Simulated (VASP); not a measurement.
# YHg (Pm-3m) in VASP: single point with r2SCAN

Aim: the single point of YHg with r2SCAN.

Program: VASP 6.6.1. These are calculated values, not measurements. Logs are shortened: lines on timing, memory, paths and dates and some standing lists are left out, and cuts for length are marked.

## Step 1: The cell of the first run

Symmetry: Pm-3m, No. 221, cubic system. Conventional cell: a = 3.682 Å, b = 3.682 Å, c = 3.682 Å, α = 90.00°, β = 90.00°, γ = 90.00°. Y (site symmetry m-3m) has 8 Hg at 3.19 Å and 6 Y at 3.68 Å within 4.2 Å. Hg (site symmetry m-3m) has 8 Y at 3.19 Å and 6 Hg at 3.68 Å within 4.2 Å.

## Step 2: Single point, r2SCAN

The input, POSCAR:

```
YHg
1.0
    3.6820000000      0.0000000000      0.0000000000
    0.0000000000      3.6820000000      0.0000000000
    0.0000000000      0.0000000000      3.6820000000
Y Hg
1 1
Direct
    0.5000000000      0.5000000000      0.5000000000
    0.0000000000      0.0000000000      0.0000000000
```

The input, INCAR.step1:

```
PREC     = Accurate       # precision mode
ENCUT    = 520            # plane-wave cutoff, eV
ISMEAR   = 0              # smearing method
SIGMA    = 0.15           # smearing width, eV
LREAL    = F              # projectors in reciprocal space
LASPH    = T              # aspherical terms in the spheres
NELM     = 80             # most SCF steps
NBANDS   = 18             # bands
GGA      = PE             # functional
ALGO     = Normal         # electronic algorithm
EDIFF    = 1E-4           # SCF threshold, eV
LWAVE    = T              # write WAVECAR
LCHARG   = F              # write CHGCAR
```

The input, INCAR.step2:

```
PREC     = Accurate       # precision mode
ENCUT    = 520            # plane-wave cutoff, eV
EDIFF    = 1E-7           # SCF threshold, eV
ISMEAR   = 0              # smearing method
SIGMA    = 0.15           # smearing width, eV
LREAL    = F              # projectors in reciprocal space
LASPH    = T              # aspherical terms in the spheres
NELM     = 80             # most SCF steps
ALGO     = Normal         # electronic algorithm
ISIF     = 2              # what is computed and relaxed
LWAVE    = F              # write WAVECAR
LCHARG   = T              # write CHGCAR
METAGGA  = R2SCAN         # meta-GGA
LMIXTAU  = T            
LELF     = T              # ELF
LVHAR    = T            
NBANDS   = 18             # bands
ISTART   = 1
```

The input, KPOINTS:

```
Automatic mesh
0
Gamma
  14 14 14
```

Potentials or basis: VASP PAW PBE potentials, release 64 (Y_sv, Hg).

Started as:

```
$ cat potpaw_PBE.64/Y_sv/POTCAR potpaw_PBE.64/Hg/POTCAR > POTCAR
$ cp INCAR.step1 INCAR
$ mpirun -np 1 vasp_std > vasp.out
$ cp INCAR.step2 INCAR
$ mpirun -np 1 vasp_std > vasp.out
```

OUTCAR:

```text
PREC = Accurate
   ENCUT = 520
   EDIFF = 1E-7
   ISMEAR = 0
   LREAL = F
   LASPH = T
   NELM = 80
   ISIF = 2
   METAGGA = R2SCAN
   ISTART = 1

 ion  position               nearest neighbor table
   1  0.500  0.500  0.500-   2 3.19   2 3.19   2 3.19   2 3.19   2 3.19   2 3.19   2 3.19   2 3.19

   2  0.000  0.000  0.000-   1 3.19   1 3.19   1 3.19   1 3.19   1 3.19   1 3.19   1 3.19   1 3.19

  LATTYP: Found a simple cubic cell.
 ALAT       =     3.6820000000

  Lattice vectors:

 A1 = (   3.6820000000,   0.0000000000,   0.0000000000)
 A2 = (   0.0000000000,   3.6820000000,   0.0000000000)
 A3 = (   0.0000000000,   0.0000000000,   3.6820000000)

Analysis of symmetry for initial positions (statically):
=====================================================================
 Subroutine PRICEL returns:
 Original cell was already a primitive cell.

 Routine SETGRP: Setting up the symmetry group for a
 simple cubic supercell.

 Subroutine GETGRP returns: Found 48 space group operations
 (whereof 48 operations were pure point group operations)
 out of a pool of 48 trial point group operations.

The static configuration has the point symmetry O_h .

Analysis of symmetry for dynamics (positions and initial velocities):
=====================================================================
 Subroutine PRICEL returns:
 Original cell was already a primitive cell.

 Routine SETGRP: Setting up the symmetry group for a
 simple cubic supercell.

 Subroutine GETGRP returns: Found 48 space group operations
 (whereof 48 operations were pure point group operations)
 out of a pool of 48 trial point group operations.

The dynamic configuration has the point symmetry O_h .

 Subroutine INISYM returns: Found 48 space group operations
 (whereof 48 operations are pure point group operations),
 and found     1 'primitive' translations

----------------------------------------------------------------------------------------

                                     Primitive cell

  volume of cell :      49.9173

  direct lattice vectors                    reciprocal lattice vectors
     3.682000000  0.000000000  0.000000000     0.271591526  0.000000000  0.000000000
     0.000000000  3.682000000  0.000000000     0.000000000  0.271591526  0.000000000
     0.000000000  0.000000000  3.682000000     0.000000000  0.000000000  0.271591526

[... 74 lines left out ...]
   PREC   = accura    normal or accurate (medium, high low for compatibility)
   ISTART =      1    job   : 0-new  1-cont  2-samecut
   ICHARG =      0    charge: 1-file 2-atom 10-const
   ISPIN  =      1    spin polarized calculation?
   LNONCOLLINEAR =      F non collinear calculations
   LSORBIT =      F    spin-orbit coupling
   LASPH  =      T    aspherical Exc in radial PAW
   ENCUT  =  520.0 eV  38.22 Ry    6.18 a.u.   6.85  6.85  6.85*2*pi/ulx,y,z
   NELM   =     80;   NELMIN=  2; NELMDL=  0     # of ELM steps
   EDIFF  = 0.1E-06   stopping-criterion for ELM
   LREAL  =      F    real-space projection
   EDIFFG = 0.1E-05   stopping-criterion for IOM
   NSW    =      0    number of steps for IOM
   IBRION =     -1    ionic relax: 0-MD 1-quasi-New 2-CG
   NFREE  =      0    steps in history (QN), initial steepest desc. (CG)
   ISIF   =      2    stress and relaxation
   ISYM   =      2    0-nonsym 1-usesym 2-fastsym
   POTIM  = 0.5000    time-step for ionic-motion
   TEBEG  =    0.0;   TEEND  =   0.0 temperature during run
   PSTRESS=    0.0 pullay stress
   NELECT =      23.0000    total number of electrons
   NUPDOWN=      -1.0000    fix difference up-down
   EMIN   =  10.00;   EMAX   =-10.00  energy-range for DOS
   EFERMI =   0.00;   METHOD = LEGACY
   ISMEAR =     0;   SIGMA  =   0.15  broadening in eV -4-tet -1-fermi 0-gaus
   EFERMI_NEDOS =   21; number of points for ismear=-14 and -15
   IALGO  =     38    algorithm
   IMIX   =      4    mixing-type and parameters
     AMIX     =   0.40;   BMIX     =  1.00
     AMIX_MAG =   1.60;   BMIX_MAG =  1.00
  volume/ion in A,a.u.               =      24.96       168.43
  Fermi-wavevector in a.u.,A,eV,Ry     =   1.264446  2.389457 21.753321  1.598824
  Thomas-Fermi vector in A             =   2.397751
   LORBIT       =      0    0 simple, 1 ext, 2 COOP (PROOUT), +10 PAW based schemes
   METAGGA = R2SCAN    functional components
   LHFCALC =     F    Hartree Fock is set to
   AEXX    =    0.0000 exact exchange contribution
   IVDW    =     0    specifies the selected vdW correction
   LEPSILON=     F    determine dielectric tensor
   LRPA    =     F    only Hartree local field effects (RPA)
 non-spin polarized calculation
 Gauss-broadening in eV      SIGMA  =   0.15
  energy-cutoff  :      520.00
  volume of cell :       49.92
 maximum number of plane-waves:      1376
 NGX is ok and might be reduce to    28
   NGX = 13   NGY = 13   NGZ = 13

 number of electron      23.0000003 magnetization

 Free energy of the ion-electron system (eV)
  ---------------------------------------------------
  ext. energy  EPLUGINS =         0.00000000
  ---------------------------------------------------
  free energy    TOTEN  =       -70.86193254 eV

  energy without entropy =      -70.84714483  energy(sigma->0) =      -70.85453869

 E-fermi :   4.1197     XC(G=0): -11.3805

 val. band max:        4.1120267994   @ k =   0.2143   0.2143   0.2143
 cond. band min:       4.1266548315   @ k =   0.2143   0.2143   0.0000
 fundamental gap:      0.0146280321
 Fermi energy:         4.1197409784

 k-point     1 :       0.0000    0.0000    0.0000
  band No.  band energies     occupation
      1     -40.7652      2.00000
      2     -19.9822      2.00000
      3     -19.9822      2.00000
      4     -19.9822      2.00000
      5      -4.3737      2.00000
      6      -4.1357      2.00000
[... 481 lines left out ...]
      5      -3.9689      2.00000
      6      -3.8263      2.00000
[... 10 lines left out ...]
     17      10.4288      0.00000
     18      13.4030      0.00000

 [... further k-points ...]
[... 5 lines left out ...]
  --------------------------------------------------------------------------------------
  -------------------------------------------------------------------------------------
  Total        0.4446686      0.4446686      0.4446686      0.0000000     -0.0000000      0.0000000
  in kB       14.2723564     14.2723564     14.2723564      0.0000000     -0.0000000      0.0000000
  external PRESSURE =      14.2723564 kB  Pullay stress =       0.0000000 kB

 VOLUME and BASIS-vectors are now :
 -----------------------------------------------------------------------------
  energy-cutoff  :      520.00
  volume of cell :       49.92
      direct lattice vectors                 reciprocal lattice vectors
     3.682000000  0.000000000  0.000000000     0.271591526  0.000000000  0.000000000
     0.000000000  3.682000000  0.000000000     0.000000000  0.271591526  0.000000000
     0.000000000  0.000000000  3.682000000     0.000000000  0.000000000  0.271591526

 POSITION                                       TOTAL-FORCE (eV/Angst)
 -----------------------------------------------------------------------------------
      1.84100      1.84100      1.84100         0.000000      0.000000      0.000000
      0.00000      0.00000      0.00000         0.000000      0.000000      0.000000
 -----------------------------------------------------------------------------------
    total drift:                                0.000000      0.000000      0.000000

  FREE ENERGIE OF THE ION-ELECTRON SYSTEM (eV)
  ---------------------------------------------------
  free  energy   TOTEN  =       -70.8619325406 eV

  energy  without entropy=      -70.8471448303  energy(sigma->0) =      -70.85453869
```

OUTCAR.step1:

```text
PREC = Accurate
   ENCUT = 520
   ISMEAR = 0
   LREAL = F
   LASPH = T
[... 726 lines left out ...]
 -----------------------------------------------------------------------------------
      1.84100      1.84100      1.84100         0.000000      0.000000      0.000000
      0.00000      0.00000      0.00000         0.000000      0.000000      0.000000
 -----------------------------------------------------------------------------------
    total drift:                                0.000000      0.000000      0.000000

  FREE ENERGIE OF THE ION-ELECTRON SYSTEM (eV)
  ---------------------------------------------------
  free  energy   TOTEN  =        -7.6587940188 eV

  energy  without entropy=       -7.6358244405  energy(sigma->0) =       -7.64730923
```

OSZICAR.step1:

```text
N       E                     dE             d eps       ncg     rms          rms(c)
DAV:   1     0.135817062622E+03    0.13582E+03   -0.11860E+04  4344   0.122E+03
DAV:   2    -0.176608499436E+01   -0.13758E+03   -0.13351E+03  4642   0.306E+02
DAV:   3    -0.795540274926E+01   -0.61893E+01   -0.61342E+01  6788   0.536E+01
DAV:   4    -0.810013282411E+01   -0.14473E+00   -0.14435E+00  5270   0.582E+00
DAV:   5    -0.810195376100E+01   -0.18209E-02   -0.18203E-02  5412   0.565E-01    0.287E+01
DAV:   6    -0.773012250731E+01    0.37183E+00   -0.63551E-01  4836   0.710E+00    0.177E+01
DAV:   7    -0.766524523284E+01    0.64877E-01   -0.49405E-01  4940   0.457E+00    0.274E+00
DAV:   8    -0.766012896423E+01    0.51163E-02   -0.36438E-02  4874   0.134E+00    0.481E-01
DAV:   9    -0.765879112688E+01    0.13378E-02   -0.80806E-03  4982   0.621E-01    0.112E-01
DAV:  10    -0.765879401879E+01   -0.28919E-05   -0.36715E-04  4816   0.112E-01
   1 F= -.76587940E+01 E0= -.76473092E+01  d E =-.229696E-01
```

Run time: 7.9 min. Hardware: 1 thread of Oxide Virtual Turin-like, shared host; peak memory 0.24 GiB.

Results:

```yaml
Free_energy: -70.8619 eV
Pressure: 1.4 GPa
```

Caveat: the PAW data sets were made with another functional, which shifts forces and pressure a little; spin-orbit coupling is left out, which moves the levels of the heavy elements.
